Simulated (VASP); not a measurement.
Crystal: LuNiC2.

```
Lu Ni C
1.0
     3.44770    0.00000    0.00000
     0.00000    2.22836    2.95700
     0.00000   -2.22836    2.95700
Lu Ni C
1 1 2
Direct
  0.00000 0.99823 0.99823
  0.50000 0.38891 0.38891
  0.50000 0.54479 0.85307
  0.50000 0.85307 0.54479
```

The cell is a database's computed one.

Base run:

* Program: VASP 6.6.1
* Functional: PBE
* Potentials or basis: VASP PAW PBE potentials, release 64 (Lu, Ni, C)
* Cutoff: 520 eV
* k mesh: 8 × 8 × 8
* Occupations: gaussian, width 0.011 eV
* Spin: collinear spin, ferromagnetic start
* Starting moments: [0.0, 1.0, 0.0, 0.0] μB

Its results: pressure 5.0 GPa; net moment 0.00 μB per cell; largest force 0.114 eV/Å.

The run is repeated on the same cell with these changes: functional from PBE to RPBE; occupations from gaussian, width 0.011 eV to fermi-dirac, width 0.05 eV. What comes out?

Pressure 9.4 GPa; net moment 0.00 μB per cell; largest force 0.194 eV/Å.

Caveats: the PAW data sets were made with another functional, which shifts forces and pressure a little (some runs).

Wall times with 4 atoms in the input: PBE single point, 3 min; RPBE band structure, 6.5 min. They ran on one MPI rank of Intel Xeon Platinum 8488C (Sapphire Rapids). Launch command: `mpirun -np 1 vasp_std > vasp.out`. This isn't a like-for-like benchmark. The hosts were shared with other jobs.
